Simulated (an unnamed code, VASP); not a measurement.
## NaCoO2 in two plane-wave programs

Wanted: the spread between two codes on one cell, functional and k mesh. The cell is taken from a series of runs on this material, whose earlier steps may have relaxed, scaled, displaced or heated it; both programs get it as it stands.

Calculated with the unnamed code; plane waves, with VASP 6.6.1 beside it; LDA.

## 1. Starting point

Symmetry: R-3m, No. 166, trigonal system. Conventional cell: a = 2.858 Å, b = 2.858 Å, c = 15.083 Å, α = 90.00°, β = 90.00°, γ = 120.00°. Nearest to Na lie 6 O at 2.28 Å. Nearest to Co lie 6 O at 1.90 Å. Nearest to O lie 3 Co at 1.90 Å and 3 Na at 2.28 Å. Farther neighbours and most contacts between anions are not listed.

Coordinates:

```xyz
4
Lattice="1.4289 0.8250 5.0277 -1.4289 0.8250 5.0277 0.0000 -1.6499 5.0277" Properties=species:S:1:pos:R:3 pbc="T T T"
Na    1.4289    0.8250    5.0277
Co    0.0000    0.0000    7.5416
O     0.0000    0.0000    3.4613
O     0.0000    0.0000   11.6218
```

## 2. VASP: relaxation of cell and atoms, LDA

The relaxed volume is the usual yardstick between codes: in a stiff, nearly cubic crystal its relative difference is about their pressure difference at one cell divided by the bulk modulus.

Lines of VASP's logs that name or quote its potential files are left out.

Contents of INCAR:

```
PREC = Accurate
ENCUT = 600
EDIFF = 1E-6
ISMEAR = 0
SIGMA = 0.02
LREAL = F
LASPH = T
NELM = 100
ALGO = Normal
ISIF = 3
LWAVE = F
LCHARG = F
IBRION = 2
NSW = 100
EDIFFG = -0.005
```

Contents of POSCAR:

```
NaCoO2
1.0
    1.4288784598      0.8249635262      5.0277011796
   -1.4288784598      0.8249635262      5.0277011796
    0.0000000000     -1.6499265640      5.0277012598
Na Co O
1 1 2
Direct
    1.0000000000      0.0000000000      0.0000000000
    0.5000000000      0.5000000000      0.5000000000
    0.2294801027      0.2294801027      0.2294801027
    0.7705198973      0.7705198973      0.7705198973
```

Contents of KPOINTS:

```
regular mesh
0
Gamma
  12 12 12
```

The projector-augmented-wave data sets are Na_pv, Co and O (LDA family, release 64).

Launch:

```bash
> mpirun -np 1 vasp_std > vasp.out
```

Numbers of over 12 decimals in the logs are rounded to 6 here.

The program printed:

```text
[banner, memory and clock lines left out]
POSCAR found type information on POSCAR NaCoO
 POSCAR found :  3 types and       4 ions
 LDA part: xc-table for (Slater(with rela. corr.)+CA(PZ))
 , standard interpolation
 POSCAR, INCAR and KPOINTS ok, starting setup
 FFT: planning ... GRIDC
 FFT: planning ... GRID_SOFT
 FFT: planning ... GRID
 WAVECAR not read
 entering main loop
N       E                     dE             d eps       ncg     rms          rms(c)
DAV:   1     0.277922725941E+03    0.27792E+03   -0.16231E+04  6870   0.225E+03
DAV:   2    -0.179089234567E+01   -0.27971E+03   -0.26878E+03  7198   0.476E+02
DAV:   3    -0.318604515093E+02   -0.30070E+02   -0.29565E+02  7444   0.164E+02
DAV:   4    -0.328117643217E+02   -0.95131E+00   -0.94775E+00  7410   0.301E+01
DAV:   5    -0.328351292928E+02   -0.23365E-01   -0.23357E-01  7662   0.479E+00    0.234E+01
DAV:   6    -0.329003738870E+02   -0.65245E-01   -0.12568E+02  8890   0.123E+02    0.272E+01
DAV:   7    -0.270066092971E+02    0.58938E+01   -0.36642E+01  7992   0.135E+02    0.751E+00
DAV:   8    -0.267715344522E+02    0.23507E+00   -0.38385E+00  9284   0.233E+01    0.183E+00
DAV:   9    -0.267615261751E+02    0.10008E-01   -0.15450E-01  7450   0.365E+00    0.636E-01
DAV:  10    -0.267588701354E+02    0.26560E-02   -0.15076E-02  8314   0.217E+00    0.125E-01
DAV:  11    -0.267589211589E+02   -0.51024E-04   -0.18908E-03  8736   0.644E-01    0.781E-02
DAV:  12    -0.267588848825E+02    0.36276E-04   -0.33319E-04  9324   0.300E-01    0.192E-02
DAV:  13    -0.267588821357E+02    0.27468E-05   -0.51265E-05  9884   0.109E-01    0.119E-02
DAV:  14    -0.267588808776E+02    0.12581E-05   -0.10506E-05  7180   0.522E-02    0.177E-03
DAV:  15    -0.267588808581E+02    0.19539E-07   -0.63174E-07  3518   0.112E-02
   1 F= -.26758881E+02 E0= -.26758881E+02  d E =-.267589E+02
[...]
2 F= -.26758953E+02 E0= -.26758953E+02  d E =-.724690E-04
[...]
3 F= -.26758985E+02 E0= -.26758985E+02  d E =-.104453E-03
       N       E                     dE             d eps       ncg     rms          rms(c)
DAV:   1    -0.267592354623E+02   -0.24968E-03   -0.11817E-02  7076   0.129E+00    0.102E-01
DAV:   2    -0.267590878030E+02    0.14766E-03   -0.12698E-03  8896   0.580E-01    0.615E-02
DAV:   3    -0.267590524402E+02    0.35363E-04   -0.63440E-04  8678   0.426E-01    0.441E-02
DAV:   4    -0.267590240949E+02    0.28345E-04   -0.12479E-04  8938   0.183E-01    0.118E-02
DAV:   5    -0.267590211930E+02    0.29019E-05   -0.10779E-05  9992   0.361E-02    0.437E-03
DAV:   6    -0.267590207879E+02    0.40514E-06   -0.11640E-06  3496   0.119E-02
   4 F= -.26759021E+02 E0= -.26759021E+02  d E =-.354763E-04
[... lines that VASP prints between these steps are left out, but for these:]
 reached required accuracy - stopping structural energy minimisation
```

OUTCAR, selected parts (step 2):

```text
 ion  position               nearest neighbor table
   1  0.000  0.000  0.000-   4 2.28   4 2.28   3 2.28   3 2.28   4 2.28   3 2.28
   2  0.500  0.500  0.500-   3 1.90   3 1.90   4 1.90   4 1.90   3 1.90   4 1.90
   3  0.229  0.229  0.229-   2 1.90   2 1.90   2 1.90   1 2.28   1 2.28   1 2.28
   4  0.771  0.771  0.771-   2 1.90   2 1.90   2 1.90   1 2.28   1 2.28   1 2.28

----------------------------------------------------------------------------------------

  volume of cell :      35.5591

  direct lattice vectors                    reciprocal lattice vectors
     1.428878460  0.824963526  5.027701180     0.349924794  0.202029176  0.066299346
    -1.428878460  0.824963526  5.027701180    -0.349924794  0.202029176  0.066299346
     0.000000000 -1.649926564  5.027701260     0.000000000 -0.404058345  0.066299365

 Following reciprocal coordinates:
            Coordinates               Weight
  0.000000  0.000000  0.000000      1.000000
  0.083333  0.000000  0.000000      6.000000
  0.166667 -0.000000 -0.000000      6.000000
  0.250000  0.000000 -0.000000      6.000000
  0.333333  0.000000 -0.000000      6.000000
  0.416667  0.000000  0.000000      6.000000
  0.500000  0.000000 -0.000000      3.000000
  0.083333  0.083333  0.000000      6.000000
  0.166667  0.083333  0.000000     12.000000
  0.250000  0.083333 -0.000000     12.000000
  0.333333  0.083333  0.000000     12.000000
  0.416667  0.083333 -0.000000     12.000000
  0.500000  0.083333  0.000000     12.000000
 -0.416667  0.083333  0.000000     12.000000
 -0.333333  0.083333  0.000000     12.000000
 -0.250000  0.083333  0.000000     12.000000
 -0.166667  0.083333  0.000000     12.000000
 -0.083333  0.083333  0.000000      6.000000
  0.166667  0.166667 -0.000000      6.000000
  0.250000  0.166667 -0.000000     12.000000
  0.333333  0.166667 -0.000000     12.000000
[...]
band No.  band energies     occupation
      1     -17.1755      2.00000
      2     -16.8528      2.00000
      3     -16.8464      2.00000
      4     -12.2853      2.00000
      5     -12.0414      2.00000
      6      -1.0902      2.00000
      7       0.0384      2.00000
      8       1.0458      2.00000
      9       1.2992      2.00000
     10       2.0158      2.00000
     11       2.4584      2.00000
     12       5.1630      2.00000
     13       5.4992      2.00000
     14       5.8196      2.00000
     15       7.6067      0.00000
     16       7.9759      0.00000
     17      14.6357      0.00000
     18      15.1289      0.00000

 k-point    15 :      -0.3333    0.0833    0.0000
  band No.  band energies     occupation
      1     -17.1284      2.00000
      2     -16.8734      2.00000
      3     -16.8375      2.00000
      4     -12.5911      2.00000
      5     -11.9341      2.00000
      6      -0.7158      2.00000
      7       0.0262      2.00000
      8       0.9482      2.00000
      9       1.0308      2.00000
     10       2.0605      2.00000
     11       2.8743      2.00000
     12       5.2662      2.00000
     13       5.5818      2.00000
     14       5.8983      2.00000
     15       7.4566      0.00000
     16       7.9221      0.00000
     17      13.7369      0.00000
     18      15.5146      0.00000

 k-point    16 :      -0.2500    0.0833    0.0000
  band No.  band energies     occupation
      1     -17.0441      2.00000
      2     -16.9148      2.00000
      3     -16.8161      2.00000
      4     -12.9912      2.00000
      5     -11.8563      2.00000
      6      -0.3031      2.00000
      7       0.1570      2.00000
      8       0.6512      2.00000
      9       0.9414      2.00000
     10       2.2576      2.00000
     11       3.4145      2.00000
     12       5.3126      2.00000
     13       5.7109      2.00000
     14       5.9821      2.00000
     15       7.3347      0.00000
     16       7.8466      0.00000
     17      12.7622      0.00000
     18      15.7736      0.00000

 k-point    17 :      -0.1667    0.0833    0.0000
  band No.  band energies     occupation
      1     -16.9643      2.00000
      2     -16.9393      2.00000
      3     -16.7914      2.00000
      4     -13.3979      2.00000
      5     -11.7952      2.00000
      6      -0.2389      2.00000
      7      -0.0448      2.00000
      8       0.6087      2.00000
      9       1.5741      2.00000
     10       2.6030      2.00000
     11       3.7646      2.00000
     12       5.2983      2.00000
     13       5.6356      2.00000
     14       6.0477      2.00000
     15       7.4458      0.00000
     16       7.8547      0.00000
     17      11.8136      0.00000
     18      15.6003      0.00000

 [... further k-points ...]

------------------------ aborting loop because EDIFF is reached ----------------------------------------

  FORCE on cell =-STRESS in cart. coord.  units (eV):
  Direction    XX          YY          ZZ          XY          YZ          ZX
  --------------------------------------------------------------------------------------
  augment   212.15625   212.15625   216.21342    -0.00000     0.00000    -0.00000
  -------------------------------------------------------------------------------------
  Total       -0.0033065     -0.0033065     -0.0196716      0.0000000     -0.0000000      0.0000000
  in kB       -0.1489963     -0.1489963     -0.8864231      0.0000000     -0.0000000      0.0000000
  external PRESSURE =      -0.3948052 kB  Pullay stress =       0.0000000 kB

 VOLUME and BASIS-vectors are now :
 -----------------------------------------------------------------------------
  energy-cutoff  :      600.00
  volume of cell :       35.56
      direct lattice vectors                 reciprocal lattice vectors
     1.429076771  0.825078021  5.025818027     0.349876235  0.202001141  0.066324188
    -1.429076771  0.825078021  5.025818027    -0.349876235  0.202001141  0.066324188
     0.000000000 -1.650155554  5.025818108     0.000000000 -0.404002275  0.066324207

 POSITION                                       TOTAL-FORCE (eV/Angst)
 -----------------------------------------------------------------------------------
     -0.00000     -1.65016      5.02582         0.000000     -0.000000      0.000000
      0.00000      0.00000      7.53873        -0.000000      0.000000      0.000000
      0.00000      0.00000      3.46239         0.000000      0.000000      0.002415
      0.00000      0.00000     11.61506         0.000000     -0.000000     -0.002415
 -----------------------------------------------------------------------------------
    total drift:                                0.000000      0.000000      0.000000

  FREE ENERGIE OF THE ION-ELECTRON SYSTEM (eV)
  ---------------------------------------------------
  free  energy   TOTEN  =       -26.7590207879 eV

  energy  without entropy=      -26.7590207879  energy(sigma->0) =      -26.75902079

 reached required accuracy - stopping structural energy minimisation

[... 7 further parts left out ...]
```

CONTCAR:

```
NaCoO2
   1.00000000000000
     1.4290767706346164    0.8250780209527521    5.0258180274758946
    -1.4290767706346164    0.8250780209527521    5.0258180274758946
     0.0000000000000000   -1.6501555536884889    5.0258181076870025
  Na              Co              O
     1     1     2
Direct
     0.0000000000000000    0.0000000000000000    1.0000000000000000
     0.5000000000000000    0.5000000000000000    0.5000000000000000
     0.2296404709441542    0.2296404709441542    0.2296404709441542
     0.7703595290558457    0.7703595290558457    0.7703595290558457
```

This run has no spin polarisation, so a moment on Co, if there is one, isn't seen.

[end of part 1 of 2]

[Lines on the potential files, build, host, timing and source positions are cut from VASP's logs without a mark.]

[Logs are printed without paths, hosts, clocks, repeated set-up lines and the standing remarks that a program may print on its own settings, such as how far it seeks lower states.]

[Hosts, paths, dates, database ids (printed as entryN), source tags and the programs' standing remarks are cut or masked in the printed files.]

[VASP runs that did not converge can be left out without a line of their own.]
